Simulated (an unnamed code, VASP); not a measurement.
# Cross-check of AlH3 (Pnnm (measured, COD) AlH3, size series) between VASP and the unnamed code, part 2 of 2

One calculation is typed for both programs; each brings its own data sets. How far apart do they land? Of the first pair: The structure shown is the start of the unnamed-code relaxation below; VASP solves that cell, so the two are compared at the walk's first step.

VASP 6.6.1 and the unnamed code.

So far: The starting structure; the unnamed code: relaxation, PBE.

### 3. VASP: single point, PBE, start cell, pair 1

Level of this step: PBE; plane waves and PAW (Al, H) (VASP).

The same cell, functional and mesh now go to VASP, with its own data sets.

Lines of VASP's logs that name or quote its potential files are left out.

File INCAR:

```
SYSTEM = AlH3
PREC = Accurate
ENCUT = 400
EDIFF = 1E-06
NELM = 120
ISMEAR = 0
SIGMA = 0.01
LREAL = Auto
ALGO = Normal
GGA = PE
NBANDS = 144
LORBIT = 11
LWAVE = .FALSE.
LCHARG = .FALSE.
ISIF = 2
LASPH = .TRUE.
GGA_COMPAT = .FALSE.
EFERMI = MIDGAP
NCORE = 2
```

File POSCAR:

```
AlH3
1.0
   10.7612000000      0.0000000000      0.0000000000
    0.0000000000      7.3555000000      0.0000000000
    0.0000000000      0.0000000000     11.5502000000
Al H
24 72
Direct
    0.0000000000      0.0000000000      0.2500043289
    0.2500000000      0.5000067976      0.0000000000
    0.3937107386      0.0848616681      0.0000000000
    0.1062892614      0.9151383319      0.0000000000
    0.3562892614      0.5848548705      0.2500043289
    0.1437107386      0.4151451295      0.2500043289
    0.0000000000      0.0000000000      0.7499956711
    0.2500000000      0.5000067976      0.5000000000
    0.3937107386      0.0848616681      0.5000000000
    0.1062892614      0.9151383319      0.5000000000
    0.3562892614      0.5848548705      0.7499956711
    0.1437107386      0.4151451295      0.7499956711
    0.5000000000      0.0000000000      0.2500043289
    0.7500000000      0.5000067976      0.0000000000
    0.8937107386      0.0848616681      0.0000000000
    0.6062892614      0.9151383319      0.0000000000
    0.8562892614      0.5848548705      0.2500043289
    0.6437107386      0.4151451295      0.2500043289
    0.5000000000      0.0000000000      0.7499956711
    0.7500000000      0.5000067976      0.5000000000
    0.8937107386      0.0848616681      0.5000000000
    0.6062892614      0.9151383319      0.5000000000
    0.8562892614      0.5848548705      0.7499956711
    0.6437107386      0.4151451295      0.7499956711
    0.0000000000      0.5000067976      0.2500043289
    0.2500000000      0.0000000000      0.0000000000
    0.3811006207      0.0776969615      0.1544042527
    0.1188993793      0.9223030385      0.1544042527
    0.3688993793      0.5777037591      0.0956000762
    0.1311006207      0.4222962409      0.0956000762
[... 60 atom lines left out ...]
    0.7032022451      0.6301950921      0.7499956711
    0.7967977549      0.3698049079      0.7499956711
    0.8125023232      0.2775066277      0.5000000000
    0.6874976768      0.7224933723      0.5000000000
    0.9374976768      0.7774998301      0.7499956711
    0.5625023232      0.2225001699      0.7499956711
```

File KPOINTS:

```
Automatic mesh
0
Gamma
1 1 1
0 0 0
```

The projector-augmented-wave data sets are Al and H (PBE family, release 64).

Run with:

```bash
$ mpirun -np 8 vasp_gam
```

Numbers of over 12 decimals in the logs are rounded to 6 here.

Log:

```text
[banner, memory and clock lines left out]
running    8 mpi-ranks, on    1 nodes
[...]
LDA part: xc-table for (Slater+PW92), standard interpolation
 POSCAR, INCAR and KPOINTS ok, starting setup
[...]
entering main loop
       N       E                     dE             d eps       ncg     rms          rms(c)
DAV:   1     0.427829884029E+03    0.42783E+03   -0.49091E+04   288   0.694E+02
DAV:   2    -0.251653215457E+03   -0.67948E+03   -0.59221E+03   440   0.147E+02
DAV:   3    -0.344380083454E+03   -0.92727E+02   -0.90637E+02   352   0.489E+01
DAV:   4    -0.346842869661E+03   -0.24628E+01   -0.24585E+01   344   0.858E+00
[...]
DAV:  13    -0.328589910205E+03    0.14542E-04   -0.11863E-04   328   0.238E-02    0.122E-02
DAV:  14    -0.328589915701E+03   -0.54966E-05   -0.18589E-05   352   0.821E-03    0.980E-03
DAV:  15    -0.328589916268E+03   -0.56733E-06   -0.22043E-06   328   0.315E-03
   1 F= -.32858992E+03 E0= -.32858992E+03  d E =0.000000E+00
```

Hardware: 8 MPI ranks of Intel Xeon Platinum 8259CL at 2.50GHz (Skylake/Cascade Lake), shared host.

OUTCAR, selected parts (step 3):

```text
  FREE ENERGIE OF THE ION-ELECTRON SYSTEM (eV)
  ---------------------------------------------------
  free  energy   TOTEN  =      -328.5899162685 eV

  energy  without entropy=     -328.5899162685  energy(sigma->0) =     -328.58991627
```

The run ends at a pressure of -0.45 GPa, with forces up to 0.79 eV/Å.

### 4. Side by side

Known differences besides the potentials themselves: fixed occupations in the unnamed code, narrow Gaussian smearing in VASP; the cutoff is 420 eV in the unnamed code and 400 eV in VASP (PREC = Accurate, projectors in real space). Total energies have different zeros and are not compared.

Forces on 10 of the 96 atoms, those with the largest forces and the largest differences (eV/Å; atoms numbered as in POSCAR):

```tsv
atom	unnamed code x, y, z	VASP x, y, z
Al5	0.577, -0.037, 0.000	0.568, -0.034, 0.000
Al11	0.577, -0.037, 0.000	0.568, -0.034, 0.000
Al23	0.577, -0.037, 0.000	0.568, -0.034, 0.000
H40	-0.134, -0.783, 0.000	-0.134, -0.781, 0.000
H41	-0.134, 0.783, 0.000	-0.134, 0.781, 0.000
H42	0.134, -0.783, 0.000	0.134, -0.781, 0.000
H57	0.134, 0.783, 0.000	0.134, 0.781, 0.000
H58	-0.134, -0.783, 0.000	-0.134, -0.781, 0.000
H59	-0.134, 0.783, 0.000	-0.134, 0.781, 0.000
H60	0.134, -0.783, 0.000	0.134, -0.781, 0.000
```

The forces differ by 3.2 meV/Å r.m.s., which is 0.9 % of the r.m.s. force of 0.367 eV/Å (both taken over all components).

### 5. The unnamed code: relaxation, PBE

This run makes the geometry at which the two programs are then compared. The cell compared in this pair holds 938.38 Å³, against 914.24 Å³ for the pair before.

The structure compared here is the end of the unnamed-code relaxation.

This is the run of step 2 again, met here at its other cell.

### 6. VASP: single point, PBE, relaxed cell, pair 2

The same cell, functional and mesh now go to VASP, with its own data sets.

Edit INCAR of step 3 so:

```diff
@@ -2,3 +2,3 @@
 PREC = Accurate
-ENCUT = 400
+ENCUT = 500
 EDIFF = 1E-06
```

File POSCAR:

```
AlH3
1.0
   10.9940150000      0.0000000000      0.0000000000
    0.0000000000      7.2799360000      0.0000000000
    0.0000000000      0.0000000000     11.7245120000
Al H
24 72
Direct
    0.0000000000      0.0000000000      0.2500000000
    0.2500000000      0.5000000000      0.0000000000
    0.3951900000      0.0852300000      0.0000000000
    0.1048100000      0.9147700000      0.0000000000
    0.3548100000      0.5852300000      0.2500000000
    0.1451900000      0.4147700000      0.2500000000
    0.0000000000      0.0000000000      0.7500000000
    0.2500000000      0.5000000000      0.5000000000
    0.3951900000      0.0852300000      0.5000000000
    0.1048100000      0.9147700000      0.5000000000
    0.3548100000      0.5852300000      0.7500000000
    0.1451900000      0.4147700000      0.7500000000
    0.5000000000      0.0000000000      0.2500000000
    0.7500000000      0.5000000000      0.0000000000
    0.8951900000      0.0852300000      0.0000000000
    0.6048100000      0.9147700000      0.0000000000
    0.8548100000      0.5852300000      0.2500000000
    0.6451900000      0.4147700000      0.2500000000
    0.5000000000      0.0000000000      0.7500000000
    0.7500000000      0.5000000000      0.5000000000
    0.8951900000      0.0852300000      0.5000000000
    0.6048100000      0.9147700000      0.5000000000
    0.8548100000      0.5852300000      0.7500000000
    0.6451900000      0.4147700000      0.7500000000
    0.0000000000      0.5000000000      0.2500000000
    0.2500000000      0.0000000000      0.0000000000
    0.4028100000      0.0887700000      0.1479900000
    0.0971900000      0.9112300000      0.1479900000
    0.3471900000      0.5887700000      0.1020100000
    0.1528100000      0.4112300000      0.1020100000
[... 60 atom lines left out ...]
    0.7009300000      0.6403400000      0.7500000000
    0.7990700000      0.3596600000      0.7500000000
    0.8410300000      0.3039500000      0.5000000000
    0.6589700000      0.6960500000      0.5000000000
    0.9089700000      0.8039500000      0.7500000000
    0.5910300000      0.1960500000      0.7500000000
```

KPOINTS is that of step 3.

Run with:

```bash
$ mpirun -np 8 vasp_gam
```

Log:

```text
[... set-up lines as in an earlier step ...]
 entering main loop
       N       E                     dE             d eps       ncg     rms          rms(c)
DAV:   1     0.480787553260E+03    0.48079E+03   -0.56049E+04   288   0.827E+02
DAV:   2    -0.245193425161E+03   -0.72598E+03   -0.62324E+03   424   0.157E+02
DAV:   3    -0.348156517314E+03   -0.10296E+03   -0.10067E+03   360   0.527E+01
DAV:   4    -0.351061036641E+03   -0.29045E+01   -0.29000E+01   368   0.952E+00
[...]
DAV:  13    -0.332765154291E+03    0.15088E-05   -0.40202E-05   360   0.152E-02    0.720E-03
DAV:  14    -0.332765157269E+03   -0.29787E-05   -0.87648E-06   328   0.606E-03    0.432E-03
DAV:  15    -0.332765157130E+03    0.13921E-06   -0.43329E-07   256   0.189E-03
   1 F= -.33276516E+03 E0= -.33276516E+03  d E =0.000000E+00
```

OUTCAR, selected parts (step 6):

```text
  FREE ENERGIE OF THE ION-ELECTRON SYSTEM (eV)
  ---------------------------------------------------
  free  energy   TOTEN  =      -332.7651571302 eV

  energy  without entropy=     -332.7651571302  energy(sigma->0) =     -332.76515713
```

The run ends at a pressure of -0.23 GPa, with forces up to 0.0041 eV/Å.

### 7. Differences

What differs besides the data sets and the points named for the pairs above, as far as they apply: the cutoff is 420 eV in the unnamed code and 500 eV in VASP (PREC = Accurate, projectors in real space). Total energies have different zeros and are not compared.

Compared:

```tsv
quantity	unnamed code	VASP	difference
pressure (GPa)	-0.01	-0.23	+0.22
gap on the k mesh (eV)	3.423	3.411	+0.012
```

The largest component of a force difference here is 2 meV/Å. A gap on the mesh is an upper bound, since the band edges may lie between its points.

### 8. Summary of results

- r.m.s. force difference (single point, PBE, start cell, pair 1): 0.86 % of the r.m.s. force
- difference in gap on the k mesh (single point, PBE, relaxed cell, pair 2): 0.012 eV

In words: The r.m.s. force difference is 0.86 % of the r.m.s. force (single point, PBE, start cell, pair 1), within the 3 % picked in this series as the mark of a large difference. Such differences can come from data sets, numerical settings and the points named under the comparisons, not from the functional's error against experiment.

[Lines on the potential files, build, host, timing and source positions are cut from VASP's logs without a mark.]

[Logs are printed without paths, hosts, clocks, repeated set-up lines and the standing remarks that a program may print on its own settings, such as how far it seeks lower states.]

[Hosts, paths, dates, database ids (printed as entryN), source tags and the programs' standing remarks are cut or masked in the printed files.]

[VASP runs that did not converge can be left out without a line of their own.]
